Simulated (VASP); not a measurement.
# SbAs (R-3m) in VASP: a series of runs

SbAs is run at these levels: PBEsol; tasks: electric field gradients.

All numbers are computed with VASP 6.6.1; they aren't measurements. Logs are shortened: lines on timing, memory, paths and dates and some standing lists are left out, and cuts for length are marked.

### Step 1. The cell of the first run

It takes space group R-3m (No. 166, trigonal). The conventional cell has a = 3.971 Å, b = 3.971 Å, c = 10.691 Å, α = 90.00°, β = 90.00°, γ = 120.00°. Sb (site symmetry -3m) has 6 As at 2.90 Å within 3.8 Å. Within 3.8 Å of As (site symmetry -3m) lie 6 Sb at 2.90 Å.

### Step 2. Electric field gradients, PBEsol (24.33 Å³/atom)

INCAR reads:

```
ALGO = Normal
EDIFF = 1E-8
ENCUT = 520
GGA = PS
ISIF = 2
ISMEAR = -1
LASPH = T
LCHARG = F
LEFG = T
LREAL = F
LWAVE = F
NBANDS = 12
NELM = 100
PREC = Accurate
SIGMA = 0.05
```

KPOINTS reads:

```
k-points
0
Gamma
  11 11 11
```

POSCAR reads:

```
SbAs
1.0
    1.9855462169      1.1463556428      3.5635087450
   -1.9855462169      1.1463556428      3.5635087450
    0.0000000000     -2.2927112857      3.5635087450
Sb As
1 1
Direct
    0.5000000000      0.5000000000      0.5000000000
    0.0000000000      0.0000000000      0.0000000000
```

Potentials or basis: VASP PAW PBE potentials, release 64 (Sb, As).

On the command line:

```sh
$ cat potpaw_PBE.64/Sb/POTCAR potpaw_PBE.64/As/POTCAR > POTCAR
$ mpirun -np 1 vasp_std > vasp.out
```

OUTCAR:

```text
EDIFF = 1E-8
   ENCUT = 520
   GGA = PS
   ISIF = 2
   ISMEAR = -1
   LASPH = T
   LREAL = F
   NELM = 100
   PREC = Accurate

 ion  position               nearest neighbor table
   1  0.500  0.500  0.500-   2 2.90   2 2.90   2 2.90   2 2.90   2 2.90   2 2.90
   2  0.000  0.000  0.000-   1 2.90   1 2.90   1 2.90   1 2.90   1 2.90   1 2.90

  LATTYP: Found a trigonal (rhomboedric) cell.
 ALAT       =     4.2373481819
 COS(alpha) =     0.5608613182

  Lattice vectors:

 A1 = (   1.9855462169,   1.1463556428,   3.5635087450)
 A2 = (  -1.9855462169,   1.1463556428,   3.5635087450)
 A3 = (   0.0000000000,  -2.2927112857,   3.5635087450)

Analysis of symmetry for initial positions (statically):
=====================================================================
 Subroutine PRICEL returns:
 Original cell was already a primitive cell.

 Routine SETGRP: Setting up the symmetry group for a
 trigonal (rhombohedral) supercell.

 Subroutine GETGRP returns: Found 12 space group operations
 (whereof 12 operations were pure point group operations)
 out of a pool of 12 trial point group operations.

The static configuration has the point symmetry D_3d.

Analysis of symmetry for dynamics (positions and initial velocities):
=====================================================================
 Subroutine PRICEL returns:
 Original cell was already a primitive cell.

 Routine SETGRP: Setting up the symmetry group for a
 trigonal (rhombohedral) supercell.

 Subroutine GETGRP returns: Found 12 space group operations
 (whereof 12 operations were pure point group operations)
 out of a pool of 12 trial point group operations.

The dynamic configuration has the point symmetry D_3d.

 Subroutine INISYM returns: Found 12 space group operations
 (whereof 12 operations are pure point group operations),
 and found     1 'primitive' translations

----------------------------------------------------------------------------------------

                                     Primitive cell

  volume of cell :      48.6663

  direct lattice vectors                    reciprocal lattice vectors
     1.985546217  1.146355643  3.563508745     0.251819875  0.145388273  0.093540765
    -1.985546217  1.146355643  3.563508745    -0.251819875  0.145388273  0.093540765
     0.000000000 -2.292711286  3.563508745     0.000000000 -0.290776545  0.093540765

  length of vectors
     4.237348182  4.237348182  4.237348182     0.305451917  0.305451917  0.305451917

  position of ions in fractional coordinates (direct lattice)
     0.500000000  0.500000000  0.500000000
     0.000000000  0.000000000  0.000000000

  ion indices of the primitive-cell ions
   primitive index   ion index
                 1           1
                 2           2

----------------------------------------------------------------------------------------

 KPOINTS: k-points

Automatic generation of k-mesh.
 Grid dimensions read from file:
 generate k-points for:   11   11   11

 Generating k-lattice:

  Cartesian coordinates                     Fractional coordinates (reciprocal lattice)
     0.022892716  0.013217116  0.008503706     0.090909091  0.000000000  0.000000000
    -0.022892716  0.013217116  0.008503706     0.000000000  0.090909091  0.000000000
     0.000000000 -0.026434231  0.008503706     0.000000000  0.000000000  0.090909091

  Length of vectors
     0.027768356  0.027768356  0.027768356

  Shift w.r.t. Gamma in fractional coordinates (k-lattice)
     0.000000000  0.000000000  0.000000000

 Subroutine IBZKPT returns following result:
 ===========================================

 Found    146 irreducible k-points:

 Following reciprocal coordinates:
            Coordinates               Weight
  0.000000  0.000000  0.000000      1.000000
  0.090909  0.000000 -0.000000      6.000000
  0.181818  0.000000  0.000000      6.000000
  0.272727  0.000000  0.000000      6.000000
  0.363636  0.000000  0.000000      6.000000
  0.454545  0.000000  0.000000      6.000000
[... 16 lines left out ...]
 -0.272727  0.181818  0.000000     12.000000
 -0.181818  0.181818  0.000000      6.000000
 [... further k-points ...]
   k-points           NKPTS =    146   k-points in BZ     NKDIM =    146   number of bands    NBANDS=     12
   number of dos      NEDOS =    301   number of ions     NIONS =      2
   total plane-waves  NPLWV =  32768
   dimension x,y,z NGX =    32 NGY =   32 NGZ =   32
   dimension x,y,z NGXF=    64 NGYF=   64 NGZF=   64
   ions per type =               1   1
   NGX,Y,Z   is equivalent  to a cutoff of  12.55, 12.55, 12.55 a.u.
   NGXF,Y,Z  is equivalent  to a cutoff of  25.11, 25.11, 25.11 a.u.
 SYSTEM =  unknown system
   PREC   = accura    normal or accurate (medium, high low for compatibility)
   ISTART =      0    job   : 0-new  1-cont  2-samecut
   ICHARG =      2    charge: 1-file 2-atom 10-const
   ISPIN  =      1    spin polarized calculation?
   LNONCOLLINEAR =      F non collinear calculations
   LSORBIT =      F    spin-orbit coupling
   LASPH  =      T    aspherical Exc in radial PAW
   ENCUT  =  520.0 eV  38.22 Ry    6.18 a.u.   7.88  7.88  7.88*2*pi/ulx,y,z
   NELM   =    100;   NELMIN=  2; NELMDL= -5     # of ELM steps
   EDIFF  = 0.1E-07   stopping-criterion for ELM
   LREAL  =      F    real-space projection
   EDIFFG = 0.1E-06   stopping-criterion for IOM
   NSW    =      0    number of steps for IOM
   IBRION =     -1    ionic relax: 0-MD 1-quasi-New 2-CG
   NFREE  =      0    steps in history (QN), initial steepest desc. (CG)
   ISIF   =      2    stress and relaxation
   ISYM   =      2    0-nonsym 1-usesym 2-fastsym
   POTIM  = 0.5000    time-step for ionic-motion
   TEBEG  =    0.0;   TEEND  =   0.0 temperature during run
   PSTRESS=    0.0 pullay stress
   NELECT =      10.0000    total number of electrons
   NUPDOWN=      -1.0000    fix difference up-down
   EMIN   =  10.00;   EMAX   =-10.00  energy-range for DOS
   EFERMI =   0.00;   METHOD = LEGACY
   ISMEAR =    -1;   SIGMA  =   0.05  broadening in eV -4-tet -1-fermi 0-gaus
   EFERMI_NEDOS =   21; number of points for ismear=-14 and -15
   IALGO  =     38    algorithm
   IMIX   =      4    mixing-type and parameters
     AMIX     =   0.40;   BMIX     =  1.00
     AMIX_MAG =   1.60;   BMIX_MAG =  1.00
  volume/ion in A,a.u.               =      24.33       164.21
  Fermi-wavevector in a.u.,A,eV,Ry     =   0.966048  1.825566 12.697618  0.933249
  Thomas-Fermi vector in A             =   2.095816
   LORBIT       =      0    0 simple, 1 ext, 2 COOP (PROOUT), +10 PAW based schemes
   GGA     = PS    functional components
   LHFCALC =     F    Hartree Fock is set to
   AEXX    =    0.0000 exact exchange contribution
   IVDW    =     0    specifies the selected vdW correction
   LEPSILON=     F    determine dielectric tensor
   LRPA    =     F    only Hartree local field effects (RPA)
 non-spin polarized calculation
  energy-cutoff  :      520.00
  volume of cell :       48.67
 maximum number of plane-waves:      1334
   NGX = 15   NGY = 15   NGZ = 15

 number of electron      10.0000000 magnetization

 Free energy of the ion-electron system (eV)
  ---------------------------------------------------
  ext. energy  EPLUGINS =         0.00000000
  ---------------------------------------------------
  free energy    TOTEN  =        -9.58578304 eV

  energy without entropy =       -9.57798991  energy(sigma->0) =       -9.58188648

 E-fermi :   6.7191     XC(G=0): -10.1784

 val. band max:        6.7142473271   @ k =  -0.4545   0.4545   0.3636
 cond. band min:       6.7362520332   @ k =  -0.2727   0.1818   0.0000
 fundamental gap:      0.0220047061
 Fermi energy:         6.7191359087

 k-point     1 :       0.0000    0.0000    0.0000
  band No.  band energies     occupation
      1      -6.9630      2.00000
      2       1.8026      2.00000
      3       4.1691      2.00000
      4       5.4085      2.00000
      5       5.4085      2.00000
      6      10.4261      0.00000
      7      10.4261      0.00000
      8      10.8600      0.00000
      9      11.3691      0.00000
     10      12.5312      0.00000
     11      12.5312      0.00000
     12      14.5173      0.00000
[... 331 lines left out ...]
 k-point    24 :      -0.1818    0.1818    0.0000
  band No.  band energies     occupation
      1      -5.8651      2.00000
      2      -0.7646      2.00000
      3       3.3656      2.00000
      4       5.7593      2.00000
      5       6.6949      1.23791
      6       6.7704      0.52770
      7       6.9146      0.03933
      8      11.2136      0.00000
      9      12.2927      0.00000
     10      12.9240      0.00000
     11      15.9136      0.00000
     12      16.6224      0.00000

 [... further k-points ...]
[... 5 lines left out ...]
  --------------------------------------------------------------------------------------
  -------------------------------------------------------------------------------------
  Total       -0.0385278     -0.0385278     -1.1834428      0.0000000      0.0000000      0.0000000
  in kB       -1.2683988     -1.2683988    -38.9609391      0.0000000      0.0000000      0.0000000
  external PRESSURE =     -13.8325789 kB  Pullay stress =       0.0000000 kB

 VOLUME and BASIS-vectors are now :
 -----------------------------------------------------------------------------
  energy-cutoff  :      520.00
  volume of cell :       48.67
      direct lattice vectors                 reciprocal lattice vectors
     1.985546217  1.146355643  3.563508745     0.251819875  0.145388273  0.093540765
    -1.985546217  1.146355643  3.563508745    -0.251819875  0.145388273  0.093540765
     0.000000000 -2.292711286  3.563508745     0.000000000 -0.290776545  0.093540765

 POSITION                                       TOTAL-FORCE (eV/Angst)
 -----------------------------------------------------------------------------------
      0.00000     -0.00000      5.34526         0.000000     -0.000000      0.000000
      0.00000      0.00000      0.00000        -0.000000      0.000000      0.000000
 -----------------------------------------------------------------------------------
    total drift:                               -0.000000     -0.000000     -0.000000

  FREE ENERGIE OF THE ION-ELECTRON SYSTEM (eV)
  ---------------------------------------------------
  free  energy   TOTEN  =        -9.5857830399 eV

  energy  without entropy=       -9.5779899133  energy(sigma->0) =       -9.58188648

 Electric field gradients (V/A^2)
---------------------------------------------------------------------
 ion       V_xx      V_yy      V_zz      V_xy      V_xz      V_yz
---------------------------------------------------------------------
   1     -12.243   -12.243    24.486     0.000    -0.000     0.000
   2     -19.287   -19.287    38.575     0.000    -0.000     0.000
---------------------------------------------------------------------

 Electric field gradients after diagonalization (V/A^2)
 (convention: |V_zz| > |V_xx| > |V_yy|)
----------------------------------------------------------------------
 ion       V_xx      V_yy      V_zz     asymmetry (V_yy - V_xx)/ V_zz
----------------------------------------------------------------------
   1     -12.243   -12.243    24.486       0.000
   2     -19.287   -19.287    38.575       0.000
----------------------------------------------------------------------

           NMR quadrupolar parameters

 Cq : quadrupolar parameter    Cq=e*Q*V_zz/h
 eta: asymmetry parameters     (V_yy - V_xx)/ V_zz
 Q  : nuclear electric quadrupole moment in mb (millibarn)
----------------------------------------------------------------------
 ion       Cq(MHz)       eta       Q (mb)
----------------------------------------------------------------------
   1       0.059       0.000       1.000
   2       0.093       0.000       1.000
----------------------------------------------------------------------
```

Run time: 27 s. Hardware: 1 thread of Intel Xeon 6975P-C (Granite Rapids), shared host; peak memory 0.23 GiB.

Results:

| Property | Result |
| --- | --- |
| Free energy | -9.5858 eV |
| Pressure | -1.4 GPa |
| Band gap on the k mesh | zero (bands 5 and 6 overlap by 0.96 eV) |
| Largest electric field gradient by atom | Sb +24.5; As +38.6 V/Å² |

Levels at points of the mesh, in eV from the Fermi level:
| k point | band 3 | band 4 | band 5 | band 6 | band 7 | band 8 |
| --- | --- | --- | --- | --- | --- | --- |
| (0.00, 0.00, 0.00) | -2.55 | -1.31 | -1.31 | 3.71 | 3.71 | 4.14 |

Electric field gradients, principal values (V/Å²):
```
atom    least   middle  greatest (by size)
1 Sb  -12.243  -12.243              24.486
2 As  -19.287  -19.287              38.575
```

Caveat: without QUAD_EFG the Cq values of the log hold for a quadrupole moment of 1 mb, not for the nuclei; the PAW data sets were made with another functional, which shifts forces and pressure a little; spin-orbit coupling is left out, which moves the levels of the heavy elements.

(Continued in part 2 of 5.)

The gap in the log of VASP goes by the Fermi energy; the results here count the filled bands.